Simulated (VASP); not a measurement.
# LaGa2: the relaxed cell at several levels, part 3 of 3

How close do the usual functionals, with and without dispersion, come to the cell of LaGa2? The start is a cell from a database of measured crystal structures.

VASP 6.6.1, plane waves and PAW; the level of theory is named at each step.

Still holding for the runs below: This run has no spin polarisation. Its electron count is odd, so without a moment it is a metal by construction. The k-mesh is coarse for a metal.

So far. Step 3 (Relaxation with LDA): It ends at 22.45 Å³/atom, -5.4 % from the start, with 0.00 GPa left. The conventional cell has a = 4.226 and c = 4.354 Å. Step 4 (Relaxation with PBE): It ends at 24.15 Å³/atom, +1.8 % from the start, with -0.01 GPa left. The conventional cell has a = 4.331 and c = 4.459 Å.

### 5. Relaxation with r2SCAN (continued)

Level of this step: r2SCAN; plane waves and PAW (La, Ga_d) (VASP).

Step by step:

| step | energy less that of the first step (eV) | largest force (eV/Å) | pressure (GPa) | volume (Å³) |
| --- | --- | --- | --- | --- |
| 1 | 0.0000 | 0.0000 | 0.33 | 71.16 |
| 2 | -0.0050 | 0.0000 | -0.05 | 71.66 |
| 3 | -0.0054 | 0.0000 | -0.17 | 71.85 |
| 4 | -0.0054 | 0.0000 | -0.21 | 71.86 |
| 5 | -0.0055 | 0.0000 | 0.14 | 71.55 |
| 6 | -0.0055 | 0.0000 | -0.01 | 71.67 |

| conventional cell, symmetrised | before | after | change |
| --- | --- | --- | --- |
| a (Å) | 4.309 | 4.292 | -0.4 % |
| b (Å) | 4.309 | 4.292 | -0.4 % |
| c (Å) | 4.425 | 4.492 | +1.5 % |
| volume (Å³/atom) | 23.72 | 23.89 | +0.7 % |

The relaxed structure:

```
La Ga
1.0
     4.29226    0.00000    0.00000
    -2.14613    3.71720    0.00000
     0.00000    0.00000    4.49208
La Ga
1 2
Direct
  0.00000 0.00000 0.00000
  0.66667 0.33333 0.50000
  0.33333 0.66667 0.50000
```

It ends at 23.89 Å³/atom, +0.7 % from the start, with -0.01 GPa left. The conventional cell has a = 4.292 and c = 4.492 Å.

### 6. Relaxation with PBEsol + D3(BJ)

This step: PBEsol with D3(BJ); plane waves and PAW (La, Ga_d) (VASP 6.6.1).

A dispersion term adds the long-range attraction that semilocal functionals lack. D3 with Becke-Johnson damping keeps a finite attraction at short range.

File INCAR:

```
SYSTEM = LaGa2
PREC = Accurate
ENCUT = 520
EDIFF = 1E-06
NELM = 100
ISMEAR = -1
SIGMA = 0.05
LREAL = .FALSE.
ALGO = Normal
GGA = PS
IVDW = 12
NBANDS = 24
LASPH = .TRUE.
LORBIT = 11
LWAVE = .FALSE.
LCHARG = .FALSE.
KPAR = 2
IBRION = 2
NSW = 60
ISIF = 3
EDIFFG = -0.01
```

File POSCAR:

```
LaGa2
1.0
    4.3092000000      0.0000000000      0.0000000000
   -2.1546000000      3.7318766700      0.0000000000
    0.0000000000      0.0000000000      4.4251000000
La Ga
1 2
Direct
    0.0000000000      0.0000000000      0.0000000000
    0.6666666667      0.3333333333      0.5000000000
    0.3333333333      0.6666666667      0.5000000000
```

File KPOINTS:

```
Automatic mesh
0
Gamma
7 7 6
0 0 0
```

Potentials, in the order of the species: La and Ga_d (PBE family, release 64).

On the command line:

```console
$ mpirun -np 2 vasp_std
```

The log of the run:

```text
[banner, memory and clock lines left out]
running    2 mpi-ranks, on    1 nodes
[...]
[... a notice as in an earlier step ...]

 LDA part: xc-table for (Slater+PW92), standard interpolation
 POSCAR, INCAR and KPOINTS ok, starting setup
[...]
entering main loop
       N       E                     dE             d eps       ncg     rms          rms(c)
[... 15 cycles as in an earlier step ...]
   1 F= -.15372282E+02 E0= -.15364951E+02  d E =-.153723E+02
[... from here on, the cycles between the ionic steps are left out ...]
   2 F= -.15415571E+02 E0= -.15407557E+02  d E =-.432883E-01
   3 F= -.15440558E+02 E0= -.15433023E+02  d E =-.682752E-01
   4 F= -.15440530E+02 E0= -.15432982E+02  d E =-.682474E-01
   5 F= -.15441945E+02 E0= -.15434285E+02  d E =-.141482E-02
   6 F= -.15442245E+02 E0= -.15434530E+02  d E =-.171488E-02
   7 F= -.15442173E+02 E0= -.15434354E+02  d E =-.164339E-02
   8 F= -.15442321E+02 E0= -.15434566E+02  d E =-.179120E-02
   9 F= -.15442320E+02 E0= -.15434553E+02  d E =-.179021E-02
  10 F= -.15442322E+02 E0= -.15434560E+02  d E =-.179215E-02
  11 F= -.15442324E+02 E0= -.15434606E+02  d E =-.227337E-05
  12 F= -.15442370E+02 E0= -.15434635E+02  d E =-.480760E-04
[...]
reached required accuracy - stopping structural energy minimisation
```

Wall time 3.7 min (2 MPI ranks of Intel Xeon Platinum 8375C at 2.90GHz (Ice Lake), shared host); peak memory 0.48 GiB; 7.3 min of CPU time.

OUTCAR, selected parts (step 6):

```text
 Edisp (eV)   -1.24098

 Edisp (eV)   -1.24275

  Total       0.02478     0.02478     0.02843     0.00000    -0.00000     0.00000
  in kB       0.59610     0.59610     0.68401     0.00000    -0.00000     0.00000
  external pressure =        0.63 kB  Pullay stress =        0.00 kB

 POSITION                                       TOTAL-FORCE (eV/Angst)
 -----------------------------------------------------------------------------------
      0.00000      0.00000      0.00000         0.000000     -0.000000      0.000000
      2.11461      1.22087      2.14956        -0.000000      0.000000     -0.000000
     -0.00000      2.44174      2.14956         0.000000     -0.000000      0.000000
 -----------------------------------------------------------------------------------
    total drift:                                0.000000      0.000000      0.000000

  FREE ENERGIE OF THE ION-ELECTRON SYSTEM (eV)
  ---------------------------------------------------
  free  energy   TOTEN  =       -15.4423700639 eV

  energy  without entropy=      -15.4269003768  energy(sigma->0) =      -15.43463522

[... 2 parts as in an earlier step ...]

[... 2 further parts left out ...]
[key lines of the parts left out:]
E-fermi :   7.0437
```

Dispersion corrections of this kind ignore metallic screening and tend to overbind metals.

It ends at 22.20 Å³/atom, -6.4 % from the start, with 0.06 GPa left. The conventional cell has a = 4.229 and c = 4.299 Å. Against plain PBEsol, the dispersion term moves a by -1.0 % and c by -2.0 %.

### 7. The cells as a table

This step: relaxed cells at several levels; plane waves and PAW (VASP 6.6.1).

This step runs nothing: it gathers the runs above.

Lengths are those of the conventional cell; cost is the wall time of each run, as given at its step, times its ranks, without the set-up around it. Results by level, by row:

| level | volume (Å³/atom) | change from the start (%) | a (Å) | c (Å) | cost (core minutes) |
| --- | --- | --- | --- | --- | --- |
| PBEsol | 23.09 | -2.6 | 4.271 | 4.385 | 6.3 |
| LDA | 22.45 | -5.4 | 4.226 | 4.354 | 4.27 |
| PBE | 24.15 | 1.8 | 4.331 | 4.459 | 3.4 |
| r2SCAN | 23.89 | 0.7 | 4.292 | 4.492 | 23.2 |
| PBEsol + D3(BJ) | 22.2 | -6.4 | 4.229 | 4.299 | 7.34 |

### 8. What came out

| Property | Result |
| --- | --- |
| volume, PBEsol | 23.09 Å³/atom |
| volume, LDA | 22.45 Å³/atom |
| volume, PBE | 24.15 Å³/atom |
| volume, r2SCAN | 23.89 Å³/atom |
| volume, PBEsol + D3(BJ) | 22.20 Å³/atom |

In words: For LaGa2 the levels give volumes between 22.20 Å³/atom (PBEsol + D3(BJ)) and 24.15 Å³/atom (PBE), a spread of 8.8 %, while the cost of the finished runs spans a factor of 6.8. Against the volume of the start, a cell from experiment, r2SCAN comes nearest (+0.7 %) and PBEsol + D3(BJ) lies farthest (-6.4 %); thermal expansion is in that cell alone. Within 2 % of it: PBE and r2SCAN. The costs hold the number of ionic steps as well as the price of the functional. Against the listed lengths the levels give a from -1.9 % to +0.5 % and c from -2.8 % to +1.5 %. Adding D3(BJ) to PBEsol changes the volume by -3.9 % (a by -1.0 % and c by -2.0 %). Pairwise corrections of the D and TS kind ignore the screening in a metal, so they may overbind here. Within 0.02 Å all end in space group P6/mmm; the runs can't lower the symmetry of the start. The k-sampling is coarse for a metal, so the Fermi level, pressures and the shape of the cell carry errors. Each is a single relaxation on the plane waves of the start cell, so larger changes of volume carry a basis-set error that was not tested here. Zero-point and thermal expansion are not included.

[Lines on the potential files, build, host, timing and source positions are cut from VASP's logs without a mark.]

[Logs are printed without paths, hosts, clocks, repeated set-up lines and the standing remarks that a program may print on its own settings, such as how far it seeks lower states.]

[Hosts, paths, dates, database ids (printed as entryN), source tags and the programs' standing remarks are cut or masked in the printed files.]

[A measured line is paired with the nearest computed mode of its activity, which favours agreement.]

[In band tables of VASP the shares of atoms and orbitals are scaled to a sum of 1 inside the atoms' spheres.]
